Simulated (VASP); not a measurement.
# LiAg8Cl8 (a cell with a defect) in VASP: a series of runs, part 2 of 2

VASP 6.6.1. The steps go on from the part before.

**3. Single point, PBE+D3(BJ)**

File INCAR:

```
SYSTEM = LiAg8Cl8
PREC = Accurate
ENCUT = 520
EDIFF = 1E-7
ISMEAR = -1
SIGMA = 0.05
LREAL = Auto
LASPH = .True.
NELM = 80
ALGO = Fast
ISIF = 2
LWAVE = .False.
LCHARG = .True.
GGA = PE
IVDW = 12
LELF = .True.
LVHAR = .True.
NELECT = 146.0
NBANDS = 88
```

File KPOINTS:

```
regular mesh
0
Gamma
  2 2 2
  0 0 0
```

File POSCAR:

```
LiAg8Cl8
1.0
    0.0000000000      5.3537000000      5.3537000000
    5.3537000000      0.0000000000      5.3537000000
    5.3537000000      5.3537000000      0.0000000000
Ag Cl Li
8 8 1
Direct
    0.2597362572      0.3095522723      0.1631301717
    0.2140295497      0.2485477333      0.6308440891
    0.2795823449      0.7131516521      0.2911070848
    0.1453667557      0.8771223640      0.7682443917
    0.6838634963      0.3368511497      0.3197414872
    0.8474793134      0.2370229934      0.7131423128
    0.7433737415      0.6962848124      0.2425238620
    0.7870818313      0.6942488373      0.7996152194
   -0.0648336664     -0.0377122364      0.0866877113
    0.0339111269      0.0224237443      0.4458505333
    0.0417748473      0.3782337449     -0.0224050657
   -0.0150363300      0.5592207259      0.4717485104
    0.5025309599      0.0203971085     -0.0501895885
    0.5652726152     -0.1384649868      0.5939256962
    0.5602106954      0.3949231373      0.0823542597
    0.4833386256      0.4972915927      0.5954853653
    0.5831761212      0.0613500943      0.2232754917
```

Potentials or basis: VASP PAW PBE potentials, release 64 (Ag, Cl, Li_sv).

Started as:

```
$ cat potpaw_PBE.64/Ag/POTCAR potpaw_PBE.64/Cl/POTCAR potpaw_PBE.64/Li_sv/POTCAR > POTCAR
$ mpirun -np 1 vasp_std > vasp.out
```

OUTCAR:

```text
SYSTEM = LiAg8Cl8
   PREC = Accurate
   ENCUT = 520
   EDIFF = 1E-7
   ISMEAR = -1
   LREAL = Auto
   LASPH = .True.
   NELM = 80
   ISIF = 2
   GGA = PE
   IVDW = 12
   NELECT = 146.0
 IVDW          = 12

 ion  position               nearest neighbor table
   1  0.260  0.310  0.163-  17 2.32  15 2.38  11 2.39  13 2.71  10 2.76  12 3.00   2 3.19   7 3.49

   2  0.214  0.249  0.631-  12 2.27   6 2.56   4 2.69  11 2.73  14 2.83   1 3.19   3 3.26   5 3.33
                             8 3.57
   3  0.280  0.713  0.291-  12 2.48  10 2.55  16 2.76  15 2.85  13 2.91   5 2.98   9 2.99   2 3.26
                             7 3.28
   4  0.145  0.877  0.768-   9 2.34  10 2.52   6 2.52   2 2.69  14 2.73  16 3.10   8 3.48   7 3.51

   5  0.684  0.337  0.320-  15 2.19  16 2.38  11 2.68   7 2.71  10 2.75   3 2.98  17 3.02   2 3.33
                             6 3.39   8 3.44
   6  0.847  0.237  0.713-   4 2.52  12 2.56   2 2.56  10 2.62   9 2.72  16 2.75  15 2.94  13 3.06
                             5 3.39   8 3.61
   7  0.743  0.696  0.243-  17 2.36   9 2.53  12 2.63  16 2.64   5 2.71  13 2.90  14 2.92  11 3.13
                             8 3.21   3 3.28   1 3.49   4 3.51
   8  0.787  0.694  0.800-  14 2.32  11 2.45  12 2.60  13 2.66  15 2.83  10 3.13   7 3.21   5 3.44
                             4 3.48   2 3.57   6 3.61
   9  0.935  0.962  0.087-  17 2.18   4 2.34   7 2.53   6 2.72   3 2.99
  10  0.034  0.022  0.446-   4 2.52   3 2.55   6 2.62   5 2.75   1 2.76   8 3.13
  11  0.042  0.378  0.978-   1 2.39   8 2.45   5 2.68   2 2.73   7 3.13
  12  0.985  0.559  0.472-   2 2.27   3 2.48   6 2.56   8 2.60   7 2.63   1 3.00
  13  0.503  0.020  0.950-  17 2.62   8 2.66   1 2.71   7 2.90   3 2.91   6 3.06
  14  0.565  0.862  0.594-   8 2.32  17 2.40   4 2.73   2 2.83   7 2.92
  15  0.560  0.395  0.082-  17 2.14   5 2.19   1 2.38   8 2.83   3 2.85   6 2.94
  16  0.483  0.497  0.595-   5 2.38   7 2.64   6 2.75   3 2.76   4 3.10
  17  0.583  0.061  0.223-  15 2.14   9 2.18   1 2.32   7 2.36  14 2.40  13 2.62   5 3.02

  LATTYP: Found a face centered cubic cell.
 ALAT       =    10.7074000000

  Lattice vectors:

 A1 = (   0.0000000000,   5.3537000000,   5.3537000000)
 A2 = (   5.3537000000,   0.0000000000,   5.3537000000)
 A3 = (   5.3537000000,   5.3537000000,   0.0000000000)

Analysis of symmetry for initial positions (statically):
=====================================================================
 Subroutine PRICEL returns:
 Original cell was already a primitive cell.

 Routine SETGRP: Setting up the symmetry group for a
 face centered cubic supercell.

 Subroutine GETGRP returns: Found  1 space group operations
 (whereof  1 operations were pure point group operations)
 out of a pool of 48 trial point group operations.

The static configuration has the point symmetry C_1 .

Analysis of symmetry for dynamics (positions and initial velocities):
=====================================================================
 Subroutine PRICEL returns:
 Original cell was already a primitive cell.

 Routine SETGRP: Setting up the symmetry group for a
 face centered cubic supercell.

 Subroutine GETGRP returns: Found  1 space group operations
 (whereof  1 operations were pure point group operations)
 out of a pool of 48 trial point group operations.

The dynamic configuration has the point symmetry C_1 .

 Subroutine INISYM returns: Found  1 space group operations
[... 90 lines left out ...]
  0.000000  0.500000  0.500000      1.000000
  0.500000  0.000000  0.500000      1.000000
   k-points           NKPTS =      8   k-points in BZ     NKDIM =      8   number of bands    NBANDS=     88
   number of dos      NEDOS =    301   number of ions     NIONS =     17
   total plane-waves  NPLWV = 175616
   dimension x,y,z NGX =    56 NGY =   56 NGZ =   56
   dimension x,y,z NGXF=   112 NGYF=  112 NGZF=  112
   ions per type =               8   8   1
   NGX,Y,Z   is equivalent  to a cutoff of  12.30, 12.30, 12.30 a.u.
   NGXF,Y,Z  is equivalent  to a cutoff of  24.59, 24.59, 24.59 a.u.
 SYSTEM =  LiAg8Cl8
   PREC   = accura    normal or accurate (medium, high low for compatibility)
   ISTART =      0    job   : 0-new  1-cont  2-samecut
   ICHARG =      2    charge: 1-file 2-atom 10-const
   ISPIN  =      1    spin polarized calculation?
   LNONCOLLINEAR =      F non collinear calculations
   LSORBIT =      F    spin-orbit coupling
   LASPH  =      T    aspherical Exc in radial PAW
   ENCUT  =  520.0 eV  38.22 Ry    6.18 a.u.  14.08 14.08 14.08*2*pi/ulx,y,z
   NELM   =     80;   NELMIN=  2; NELMDL= -5     # of ELM steps
   EDIFF  = 0.1E-06   stopping-criterion for ELM
   LREAL  =      T    real-space projection
   EDIFFG = 0.1E-05   stopping-criterion for IOM
   NSW    =      0    number of steps for IOM
   IBRION =     -1    ionic relax: 0-MD 1-quasi-New 2-CG
   NFREE  =      0    steps in history (QN), initial steepest desc. (CG)
   ISIF   =      2    stress and relaxation
   ISYM   =      2    0-nonsym 1-usesym 2-fastsym
   POTIM  = 0.5000    time-step for ionic-motion
   TEBEG  =    0.0;   TEEND  =   0.0 temperature during run
   PSTRESS=    0.0 pullay stress
   NELECT =     146.0000    total number of electrons
   NUPDOWN=      -1.0000    fix difference up-down
   EMIN   =  10.00;   EMAX   =-10.00  energy-range for DOS
   EFERMI =   0.00;   METHOD = LEGACY
   ISMEAR =    -1;   SIGMA  =   0.05  broadening in eV -4-tet -1-fermi 0-gaus
   EFERMI_NEDOS =   21; number of points for ismear=-14 and -15
   IALGO  =     68    algorithm
   IMIX   =      4    mixing-type and parameters
     AMIX     =   0.40;   BMIX     =  1.00
     AMIX_MAG =   1.60;   BMIX_MAG =  1.00
  volume/ion in A,a.u.               =      18.05       121.83
  Fermi-wavevector in a.u.,A,eV,Ry     =   1.277993  2.415056 22.221929  1.633266
  Thomas-Fermi vector in A             =   2.410561
   LORBIT       =      0    0 simple, 1 ext, 2 COOP (PROOUT), +10 PAW based schemes
   GGA     = PE    functional components
   LHFCALC =     F    Hartree Fock is set to
   AEXX    =    0.0000 exact exchange contribution
   IVDW    =    12    specifies the selected vdW correction
   LEPSILON=     F    determine dielectric tensor
   LRPA    =     F    only Hartree local field effects (RPA)
 non-spin polarized calculation
 RMM-DIIS sequential band-by-band and
  energy-cutoff  :      520.00
  volume of cell :      306.90
 maximum number of plane-waves:      8363
   NGX = 29   NGY = 29   NGZ = 29

 number of electron     146.0000001 magnetization

 Free energy of the ion-electron system (eV)
  ---------------------------------------------------
  ext. energy  EPLUGINS =         0.00000000
  ---------------------------------------------------
  free energy    TOTEN  =       -47.28308390 eV

  energy without entropy =      -47.28284525  energy(sigma->0) =      -47.28296458

 E-fermi :   5.8413     XC(G=0): -10.5616

 val. band max:        5.5007564577   @ k =   0.5000   0.5000   0.0000
 cond. band min:       6.1772581893   @ k =   0.0000   0.0000   0.0000
 fundamental gap:      0.6765017316
 Fermi energy:         5.8413103607

 k-point     1 :       0.0000    0.0000    0.0000
  band No.  band energies     occupation
      1     -39.8298      2.00000
      2     -10.9474      2.00000
      3     -10.6358      2.00000
      4     -10.1026      2.00000
      5      -9.9473      2.00000
      6      -9.7508      2.00000
[... 693 lines left out ...]
     84      11.2173      0.00000
     85      11.6440      0.00000
 [bands above 85 left out]

------------------------ aborting loop because EDIFF is reached ----------------------------------------

 Edisp (eV)   -6.36330

 E8    (eV) :    -2.5427

  FORCE on cell =-STRESS in cart. coord.  units (eV):
  Direction    XX          YY          ZZ          XY          YZ          ZX
  --------------------------------------------------------------------------------------
  -------------------------------------------------------------------------------------
  Total      11.42406    17.52438     6.30622    -1.87448     1.68520     2.61700
  in kB      59.64017    91.48736    32.92212    -9.78589     8.79773    13.66225
  external pressure =       61.35 kB  Pullay stress =        0.00 kB

 VOLUME and BASIS-vectors are now :
 -----------------------------------------------------------------------------
  energy-cutoff  :      520.00
  volume of cell :      306.90
      direct lattice vectors                 reciprocal lattice vectors
     0.000000000  5.353700000  5.353700000    -0.093393354  0.093393354  0.093393354
     5.353700000  0.000000000  5.353700000     0.093393354 -0.093393354  0.093393354
     5.353700000  5.353700000  0.000000000     0.093393354  0.093393354 -0.093393354

 POSITION                                       TOTAL-FORCE (eV/Angst)
 -----------------------------------------------------------------------------------
      2.53060      2.26390      3.04780         0.695819     -0.599187     -0.423120
      4.70800      4.52320      2.47650        -0.965891      2.595303      1.226041
      5.37650      3.05530      5.31480        -0.229900     -0.007385      0.884109
      8.80880      4.89120      5.47410        -2.115875      1.253550     -0.452623
      3.51520      5.37300      5.46460         0.620179      2.499761     -0.128227
      5.08690      8.35510      5.80610         1.333713     -1.798659     -1.257813
[... 9 lines left out ...]
      5.85040      5.77570      5.25000         0.661657      0.159516     -0.212397
      1.52380      4.31750      3.45060         0.046520      0.455777     -0.354705
 -----------------------------------------------------------------------------------
    total drift:                                0.003992      0.003938     -0.003430

  FREE ENERGIE OF THE ION-ELECTRON SYSTEM (eV)
  ---------------------------------------------------
  free  energy   TOTEN  =       -53.6463867782 eV

  energy  without entropy=      -53.6461481276  energy(sigma->0) =      -53.64626745
```

It took 9.6 min on 1 thread of Intel Xeon 6975P-C (Granite Rapids), shared host; peak memory 0.5 GiB.

What came out:

```yaml
Free_energy: -53.6464 eV
Largest_force: 3.259 eV/Å
Band_gap_on_the_k_mesh: 0.68 eV, indirect (least direct gap 0.83 eV)
Dispersion_energy_per_atom: -0.374 eV
```

Forces in eV/Å, atoms in the order of the input:
```
Ag   0.696 -0.599 -0.423
Ag  -0.966  2.595  1.226
Ag  -0.230 -0.007  0.884
Ag  -2.116  1.254 -0.453
Ag   0.620  2.500 -0.128
Ag   1.334 -1.799 -1.258
Ag  -0.737 -0.312 -0.364
Ag   0.996  1.294  0.492
Cl  -0.107  0.611  0.415
Cl  -0.055  0.068 -0.067
Cl   0.082 -0.739  0.308
Cl  -0.809 -0.561  0.231
Cl   0.057  1.015 -0.289
Cl   1.236 -2.755 -0.141
Cl  -0.709 -3.179  0.133
Cl   0.662  0.160 -0.212
Li   0.047  0.456 -0.355
```

Caveat: the k mesh is coarse (spacing up to 0.51 Å⁻¹), so the values aren't converged; the cell carries a net charge on a neutralising background, which shifts energy and pressure; the cell is charged against a uniform background, so pressure and absolute levels hang on convention; the cutoff is under 1.25 times the usual one of these potentials, so pressure, stress and relaxed cells hold a basis-set (Pulay) error. Expect the measured gap to be larger: semilocal functionals such as PBE lack the derivative discontinuity.

**4. Single point, PBE+D3(BJ)**

File INCAR:

```
ALGO = Fast
EDIFF = 1E-7
ENCUT = 520
GGA = PE
ISIF = 2
ISMEAR = -1
IVDW = 12
LASPH = T
LCHARG = F
LREAL = Auto
LWAVE = F
NBANDS = 88
NELECT = 146.0
NELM = 100
PREC = Accurate
SIGMA = 0.05
```

File KPOINTS:

```
k-points
0
Gamma
  2 2 2
```

File POSCAR:

```
LiAg8Cl8
1.0
    0.0000000000      5.3537000000      5.3537000000
    5.3537000000      0.0000000000      5.3537000000
    5.3537000000      5.3537000000      0.0000000000
Ag Cl Li
8 8 1
Direct
    0.2537123858      0.3467321665      0.1471879261
    0.2176438725      0.2545155687      0.6769150307
    0.2644713002      0.7240413172      0.3229542186
    0.1670433532      0.8329940041      0.7490520575
    0.7326802025      0.3042101724      0.2975232082
    0.8050133552      0.2627902198      0.7453350020
    0.6718157536      0.6832844575      0.2947494256
    0.8519715337      0.6625324542      0.7576442460
   -0.0254029923     -0.0935427835      0.1044324486
    0.0478080580      0.0541774847      0.3893288754
    0.0562414779      0.3848553337     -0.0511235221
   -0.0398696229      0.5479855054      0.4542932925
    0.5904794815     -0.0465379084     -0.0318938304
    0.4623157816      0.0091338700      0.5145787026
    0.5152231167      0.5140650391      0.0078170237
    0.4802192876      0.4419093337      0.6350281114
    0.6269402469      0.1180958963      0.1689018809
```

Started as:

```
$ cat potpaw_PBE.64/Ag/POTCAR potpaw_PBE.64/Cl/POTCAR potpaw_PBE.64/Li_sv/POTCAR > POTCAR
$ mpirun -np 1 vasp_std > vasp.out
```

Wall time 9.5 min (1 thread of Intel Xeon 6975P-C (Granite Rapids), shared host); peak memory 0.49 GiB.

The run converged. Its results:

| Property | Result |
| --- | --- |
| Free energy | -54.2103 eV |
| Largest force | 3.234 eV/Å |
| Band gap on the k mesh | 0.87 eV, indirect (least direct gap 0.90 eV) |
| Dispersion energy per atom | -0.375 eV |

Forces in eV/Å, atoms in the order of the input:
```
Ag   0.294 -0.070 -0.450
Ag  -0.444 -0.046 -0.048
Ag  -1.046  0.340 -0.070
Ag   0.074 -0.124 -0.441
Ag   0.237 -0.759 -0.807
Ag  -0.579  0.906 -0.493
Ag   0.381 -0.372  0.250
Ag   1.622 -2.574  1.097
Cl  -0.406 -1.352  1.451
Cl   1.000  1.460 -0.017
Cl   1.368  2.147 -0.671
Cl  -0.610  0.255 -0.541
Cl  -0.002 -0.333  0.138
Cl  -1.792  0.844  0.198
Cl   0.499  0.488 -0.090
Cl  -0.045 -0.717  0.410
Li  -0.552 -0.092  0.085
```

Levels at points of the mesh, in eV from the valence-band top:
```
           k point  band 71  band 72  band 73  band 74  band 75  band 76
(0.00, 0.00, 0.00)    -0.48    -0.33    -0.03     0.87     2.69     2.92
(0.50, 0.00, 0.00)    -0.55    -0.35    -0.05     2.26     2.35     3.23
(0.00, 0.50, 0.00)    -0.56    -0.28     0.00     2.34     2.74     3.55
(0.00, 0.00, 0.50)    -0.55    -0.26    -0.06     2.52     2.81     3.59
(0.50, 0.50, 0.50)    -0.56    -0.38    -0.13     2.17     2.56     3.25
(0.50, 0.50, 0.00)    -0.54    -0.31    -0.04     2.62     3.15     3.26
(0.00, 0.50, 0.50)    -0.48    -0.35    -0.04     2.78     2.93     3.12
(0.50, 0.00, 0.50)    -0.53    -0.39    -0.11     2.93     3.02     3.30
```

Caveat: the k mesh is coarse (spacing up to 0.51 Å⁻¹), so the values aren't converged; the cell carries a net charge on a neutralising background, which shifts energy and pressure; the cell is charged against a uniform background, so pressure and absolute levels hang on convention; the cutoff is under 1.25 times the usual one of these potentials, so pressure, stress and relaxed cells hold a basis-set (Pulay) error.
